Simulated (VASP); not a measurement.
# Be4AlNi (F-43m) in VASP: settings compared

Be4AlNi is run at these levels: PBEsol, BLYP, r2SCAN; tasks: single point.

Everything below comes from runs of VASP 6.6.1. Logs are shortened: lines on timing, memory, paths and dates and some standing lists are left out, and cuts for length are marked.

### 1 The cell of the first run

Symmetry: F-43m, No. 216, cubic system. The conventional cell has a = 5.999 Å, b = 5.999 Å, c = 5.999 Å, α = 90.00°, β = 90.00°, γ = 90.00°. Within 2.8 Å of Be (site symmetry 3m) lie 6 Be at 2.10 to 2.14 Å and 3 Ni at 2.48 Å and 3 Al at 2.49 Å. Al (site symmetry -43m) has 12 Be at 2.49 Å and 4 Ni at 2.60 Å within 3.3 Å. Ni (site symmetry -43m) has 12 Be at 2.48 Å and 4 Al at 2.60 Å within 3.3 Å.

### 2 Single point, PBEsol, collinear spin, ferromagnetic start

The input, INCAR:

```
SYSTEM = Be4AlNi
PREC = Accurate
ENCUT = 520
EDIFF = 1E-6
ISMEAR = -1
SIGMA = 0.15
LREAL = .FALSE.
LASPH = .TRUE.
NELM = 150
ALGO = Normal
ISIF = 2
LWAVE = .FALSE.
LCHARG = .TRUE.
ISPIN = 2
MAGMOM = 0 0 0 0 0 2
LORBIT = 11
LMAXMIX = 4
GGA = PS
LELF = .TRUE.
LVHAR = .TRUE.
NBANDS = 24
```

The input, KPOINTS:

```
Automatic mesh
0
G
  7 7 7
  0 0 0
```

The input, POSCAR:

```
Be4AlNi
1.0
    0.0000000000      2.9993480000      2.9993480000
    2.9993480000      0.0000000000      2.9993480000
    2.9993480000      2.9993480000      0.0000000000
Be Al Ni
4 1 1
Direct
    0.3736240000      0.3736240000      0.3736240000
    0.8791280000      0.3736240000      0.3736240000
    0.3736240000      0.3736240000      0.8791280000
    0.3736240000      0.8791280000      0.3736240000
    0.7500000000      0.7500000000      0.7500000000
    0.0000000000      0.0000000000      0.0000000000
```

Potentials or basis: VASP PAW PBE potentials, release 64 (Be, Al, Ni).

The run is started by

```console
$ cat potpaw_PBE.64/Be/POTCAR potpaw_PBE.64/Al/POTCAR potpaw_PBE.64/Ni/POTCAR > POTCAR
$ mpirun -np 1 vasp_std > vasp.out
```

OUTCAR:

```text
SYSTEM = Be4AlNi
   PREC = Accurate
   ENCUT = 520
   EDIFF = 1E-6
   ISMEAR = -1
   LREAL = .FALSE.
   LASPH = .TRUE.
   NELM = 150
   ISIF = 2
   ISPIN = 2
   LORBIT = 11
   GGA = PS

 ion  position               nearest neighbor table
   1  0.374  0.374  0.374-   2 2.10   3 2.10   4 2.10   2 2.14   4 2.14   3 2.14   6 2.48   6 2.48
                             6 2.48   5 2.49   5 2.49   5 2.49
   2  0.879  0.374  0.374-   1 2.10   3 2.10   4 2.10   4 2.14   3 2.14   1 2.14   6 2.48   6 2.48
                             6 2.48   5 2.49   5 2.49   5 2.49
   3  0.374  0.374  0.879-   1 2.10   2 2.10   4 2.10   4 2.14   2 2.14   1 2.14   6 2.48   6 2.48
                             6 2.48   5 2.49   5 2.49   5 2.49
   4  0.374  0.879  0.374-   1 2.10   2 2.10   3 2.10   2 2.14   3 2.14   1 2.14   6 2.48   6 2.48
                             6 2.48   5 2.49   5 2.49   5 2.49
   5  0.750  0.750  0.750-   1 2.49   3 2.49   4 2.49   1 2.49   2 2.49   3 2.49   1 2.49   2 2.49
                             4 2.49   2 2.49   3 2.49   4 2.49   6 2.60   6 2.60   6 2.60   6 2.60
   6  0.000  0.000  0.000-   1 2.48   2 2.48   4 2.48   2 2.48   3 2.48   3 2.48   4 2.48   2 2.48
                             3 2.48   1 2.48   4 2.48   1 2.48   5 2.60   5 2.60   5 2.60   5 2.60

  LATTYP: Found a face centered cubic cell.
 ALAT       =     5.9986960000

  Lattice vectors:

 A1 = (   0.0000000000,   2.9993480000,   2.9993480000)
 A2 = (   2.9993480000,   0.0000000000,   2.9993480000)
 A3 = (   2.9993480000,   2.9993480000,   0.0000000000)

Analysis of symmetry for initial positions (statically):
=====================================================================
 Subroutine PRICEL returns:
 Original cell was already a primitive cell.

 Routine SETGRP: Setting up the symmetry group for a
 face centered cubic supercell.

 Subroutine GETGRP returns: Found 24 space group operations
 (whereof 24 operations were pure point group operations)
 out of a pool of 48 trial point group operations.

The static configuration has the point symmetry T_d .

Analysis of symmetry for dynamics (positions and initial velocities):
=====================================================================
 Subroutine PRICEL returns:
 Original cell was already a primitive cell.

 Routine SETGRP: Setting up the symmetry group for a
 face centered cubic supercell.

 Subroutine GETGRP returns: Found 24 space group operations
 (whereof 24 operations were pure point group operations)
 out of a pool of 48 trial point group operations.

The dynamic configuration has the point symmetry T_d .

Analysis of structural, dynamic, and magnetic symmetry:
=====================================================================
 Subroutine PRICEL returns:
 Original cell was already a primitive cell.

 Routine SETGRP: Setting up the symmetry group for a
 face centered cubic supercell.
[... 151 lines left out ...]
  ext. energy  EPLUGINS =         0.00000000
  ---------------------------------------------------
  free energy    TOTEN  =       -28.02741684 eV

  energy without entropy =      -27.92850672  energy(sigma->0) =      -27.97796178

 E-fermi :   8.6482     XC(G=0): -11.4020

 val. band max:        8.4909355458   @ k =  -0.2857   0.4286   0.1429
 cond. band min:       8.6520192403   @ k =   0.1429   0.1429   0.0000
 fundamental gap:      0.1610836944
 Fermi energy:         8.6481576410

 spin component 1

 k-point     1 :       0.0000    0.0000    0.0000
  band No.  band energies     occupation
      1      -2.9116      1.00000
      2       4.3911      1.00000
      3       4.3911      1.00000
      4       4.3911      1.00000
      5       4.6229      1.00000
      6       5.2965      1.00000
[... 489 lines left out ...]
     21      19.6107      0.00000
     22      20.9769      0.00000
 Fermi energy:         8.6481576410

 spin component 2

 k-point     1 :       0.0000    0.0000    0.0000
  band No.  band energies     occupation
      1      -2.9116      1.00000
      2       4.3911      1.00000
      3       4.3911      1.00000
      4       4.3911      1.00000
      5       4.6229      1.00000
      6       5.2965      1.00000
[... 489 lines left out ...]
     21      19.6107      0.00000
     22      20.9769      0.00000
 [bands above 22 left out]

------------------------ aborting loop because EDIFF is reached ----------------------------------------

  FORCE on cell =-STRESS in cart. coord.  units (eV):
  Direction    XX          YY          ZZ          XY          YZ          ZX
  --------------------------------------------------------------------------------------
  -------------------------------------------------------------------------------------
  Total       -0.0557883     -0.0557883     -0.0557883     -0.0000000     -0.0000000      0.0000000
  in kB       -1.6563162     -1.6563162     -1.6563162     -0.0000000     -0.0000000      0.0000000
  external PRESSURE =      -1.6563162 kB  Pullay stress =       0.0000000 kB

 VOLUME and BASIS-vectors are now :
 -----------------------------------------------------------------------------
  energy-cutoff  :      520.00
  volume of cell :       53.96
      direct lattice vectors                 reciprocal lattice vectors
     0.000000000  2.999348000  2.999348000    -0.166702897  0.166702897  0.166702897
     2.999348000  0.000000000  2.999348000     0.166702897 -0.166702897  0.166702897
     2.999348000  2.999348000  0.000000000     0.166702897  0.166702897 -0.166702897

 POSITION                                       TOTAL-FORCE (eV/Angst)
 -----------------------------------------------------------------------------------
      2.24126      2.24126      2.24126         0.045610      0.045610      0.045610
      2.24126      3.75744      3.75744         0.045610     -0.045610     -0.045610
      3.75744      3.75744      2.24126        -0.045610     -0.045610      0.045610
      3.75744      2.24126      3.75744        -0.045610      0.045610     -0.045610
      4.49902      4.49902      4.49902         0.000000      0.000000      0.000000
      0.00000      0.00000      0.00000         0.000000      0.000000      0.000000
 -----------------------------------------------------------------------------------
    total drift:                               -0.000000     -0.000000     -0.000001

  FREE ENERGIE OF THE ION-ELECTRON SYSTEM (eV)
  ---------------------------------------------------
  free  energy   TOTEN  =       -28.0274168358 eV

  energy  without entropy=      -27.9285067222  energy(sigma->0) =      -27.97796178

 total charge

# of ion       s       p       d       tot
------------------------------------------
    1        0.427   0.807   0.000   1.234
    2        0.427   0.807   0.000   1.234
    3        0.427   0.807   0.000   1.234
    4        0.427   0.807   0.000   1.234
    5        0.369   0.429   0.000   0.798
    6        0.443   0.585   8.377   9.406
--------------------------------------------------
tot          2.520   4.243   8.377  15.141

 magnetization (x)

# of ion       s       p       d       tot
------------------------------------------
    1       -0.000  -0.000   0.000  -0.000
    2       -0.000  -0.000   0.000  -0.000
    3       -0.000  -0.000   0.000  -0.000
    4       -0.000  -0.000   0.000  -0.000
    5        0.000   0.000   0.000   0.000
    6       -0.000  -0.000   0.000   0.000
--------------------------------------------------
tot         -0.000  -0.000   0.000   0.000
```

OSZICAR:

```text
N       E                     dE             d eps       ncg     rms          rms(c)
DAV:   1     0.661582730778E+02    0.66158E+02   -0.80599E+03  1928   0.816E+02
DAV:   2    -0.292488351243E+02   -0.95407E+02   -0.86683E+02  2112   0.191E+02
DAV:   3    -0.349316183460E+02   -0.56828E+01   -0.55574E+01  2488   0.485E+01
DAV:   4    -0.350240846346E+02   -0.92466E-01   -0.92373E-01  2408   0.605E+00
DAV:   5    -0.350270044186E+02   -0.29198E-02   -0.29196E-02  2568   0.106E+00    0.290E+01
DAV:   6    -0.624449681703E+02   -0.27418E+02   -0.25235E+02  2320   0.220E+02    0.687E+01
DAV:   7    -0.344310011183E+02    0.28014E+02   -0.40183E+01  2368   0.576E+01    0.177E+01
DAV:   8    -0.282129071941E+02    0.62181E+01   -0.75792E+00  2624   0.575E+01    0.670E+00
DAV:   9    -0.280301303982E+02    0.18278E+00   -0.16400E+00  3056   0.134E+01    0.224E+00
DAV:  10    -0.280307598627E+02   -0.62946E-03   -0.75088E-02  2256   0.184E+00    0.103E+00
DAV:  11    -0.280280976201E+02    0.26622E-02   -0.38208E-03  3104   0.763E-01    0.482E-01
DAV:  12    -0.280279298327E+02    0.16779E-03   -0.51086E-03  2400   0.106E+00    0.214E-01
DAV:  13    -0.280274904107E+02    0.43942E-03   -0.27280E-03  2320   0.800E-01    0.113E-01
DAV:  14    -0.280274165510E+02    0.73860E-04   -0.22293E-04  2424   0.220E-01    0.144E-02
DAV:  15    -0.280274170031E+02   -0.45212E-06   -0.13731E-05  2544   0.242E-02    0.717E-03
DAV:  16    -0.280274168358E+02    0.16732E-06   -0.45898E-07  1488   0.562E-03
   1 F= -.28027417E+02 E0= -.27977962E+02  d E =-.989101E-01  mag=     0.0000
```

stdout:

```text
POSCAR found type information on POSCAR BeAlNi
 POSCAR found :  3 types and       6 ions
 scaLAPACK will be used
 -----------------------------------------------------------------------------
|                                                                             |
|                                                                             |
|     You enforced a specific xc type in the INCAR file but a different       |
|     I HOPE YOU KNOW WHAT YOU ARE DOING!                                     |
|                                                                             |
 -----------------------------------------------------------------------------

 LDA part: xc-table for (Slater+PW92), standard interpolation
 POSCAR, INCAR and KPOINTS ok, starting setup
 FFT: planning ... GRIDC
 FFT: planning ... GRID_SOFT
 FFT: planning ... GRID
 WAVECAR not read
 entering main loop
```

It took 52 s on 1 thread of Intel Xeon Platinum 8124M at 3.00GHz (Skylake/Cascade Lake), shared host; peak memory 0.22 GiB.

What came out:

```
Free energy                                           : -28.0274 eV
Pressure                                              : -0.2 GPa
Largest force                                         : 0.079 eV/Å
Net moment                                            : 0.00 μB per cell
Valence electrons inside the program's atomic spheres : Be 1.23; Al 0.80; Ni 9.41
```

Forces in eV/Å, atoms in the order of the input:
```
Be   0.046  0.046  0.046
Be   0.046 -0.046 -0.046
Be  -0.046 -0.046  0.046
Be  -0.046  0.046 -0.046
Al   0.000  0.000  0.000
Ni   0.000  0.000  0.000
```

Levels at points of the mesh, in eV from the Fermi level:
Spin up:
```
           k point  band 8  band 9  band 10  band 11  band 12  band 13
(0.00, 0.00, 0.00)   -1.30   -1.30    -1.30     1.79     1.79     1.79
```
Spin down:
```tsv
k point	band 6	band 7	band 8	band 9	band 10	band 11	band 12	band 13	band 14	band 15
(0.00, 0.00, 0.00)	-3.35	-3.35	-1.30	-1.30	-1.30	1.79	1.79	1.79	2.06	2.48
```

Caveat: the moments typed at the start vanished in this run; the PAW data sets were made with another functional, which shifts forces and pressure a little.

### 3 Single point, BLYP, collinear spin, ferromagnetic start

The input, INCAR:

```
SYSTEM = Be4AlNi
PREC = Accurate
ENCUT = 520
EDIFF = 1E-6
ISMEAR = -1
SIGMA = 0.15
LREAL = .False.
LASPH = .True.
NELM = 150
ALGO = Normal
ISIF = 2
LWAVE = .False.
LCHARG = .False.
ISPIN = 2
MAGMOM = 0 0 0 0 0 2
LORBIT = 11
LMAXMIX = 4
GGA = B5
ALDAX = 1.0
AGGAX = 1.0
AGGAC = 1.0
ALDAC = 0.0
NBANDS = 24
```

The input, KPOINTS:

```
regular mesh
0
Gamma
  7 7 7
  0 0 0
```

POSCAR is that of step 2.

Potentials or basis: VASP PAW PBE potentials, release 64 (Be, Al, Ni).

The run is started by

```console
$ cat potpaw_PBE.64/Be/POTCAR potpaw_PBE.64/Al/POTCAR potpaw_PBE.64/Ni/POTCAR > POTCAR
$ mpirun -np 1 vasp_std > vasp.out
```

It took 64 s on 1 thread of Intel Xeon Platinum 8124M at 3.00GHz (Skylake/Cascade Lake), shared host; peak memory 0.22 GiB.

Results (log left out):

```yaml
Free_energy: -21.3826 eV
Pressure: 4.8 GPa
Largest_force: 0.083 eV/Å
Net_moment: 0.00 μB per cell
Valence_electrons_inside_the_program's_atomic_spheres: Be 1.22; Al 0.80; Ni 9.44
```

Forces on the atoms (eV/Å):
```
Be   0.048  0.048  0.048
Be   0.048 -0.048 -0.048
Be  -0.048 -0.048  0.048
Be  -0.048  0.048 -0.048
Al   0.000  0.000  0.000
Ni   0.000  0.000  0.000
```

Levels at points of the mesh, in eV from the Fermi level:
Spin up:
```csv
k point,band 6,band 7,band 8,band 9,band 10,band 11,band 12,band 13,band 14,band 15
"(0.00, 0.00, 0.00)",-3.32,-3.32,-1.26,-1.26,-1.26,1.86,1.86,1.86,1.92,2.52
```
Spin down:
| k point | band 8 | band 9 | band 10 | band 11 | band 12 | band 13 |
| --- | --- | --- | --- | --- | --- | --- |
| (0.00, 0.00, 0.00) | -1.26 | -1.26 | -1.26 | 1.86 | 1.86 | 1.86 |

Caveat: the cell stands under pressure; the moments typed at the start vanished in this run; the PAW data sets were made with another functional, which shifts forces and pressure a little.

(Continued in part 2 of 2.)
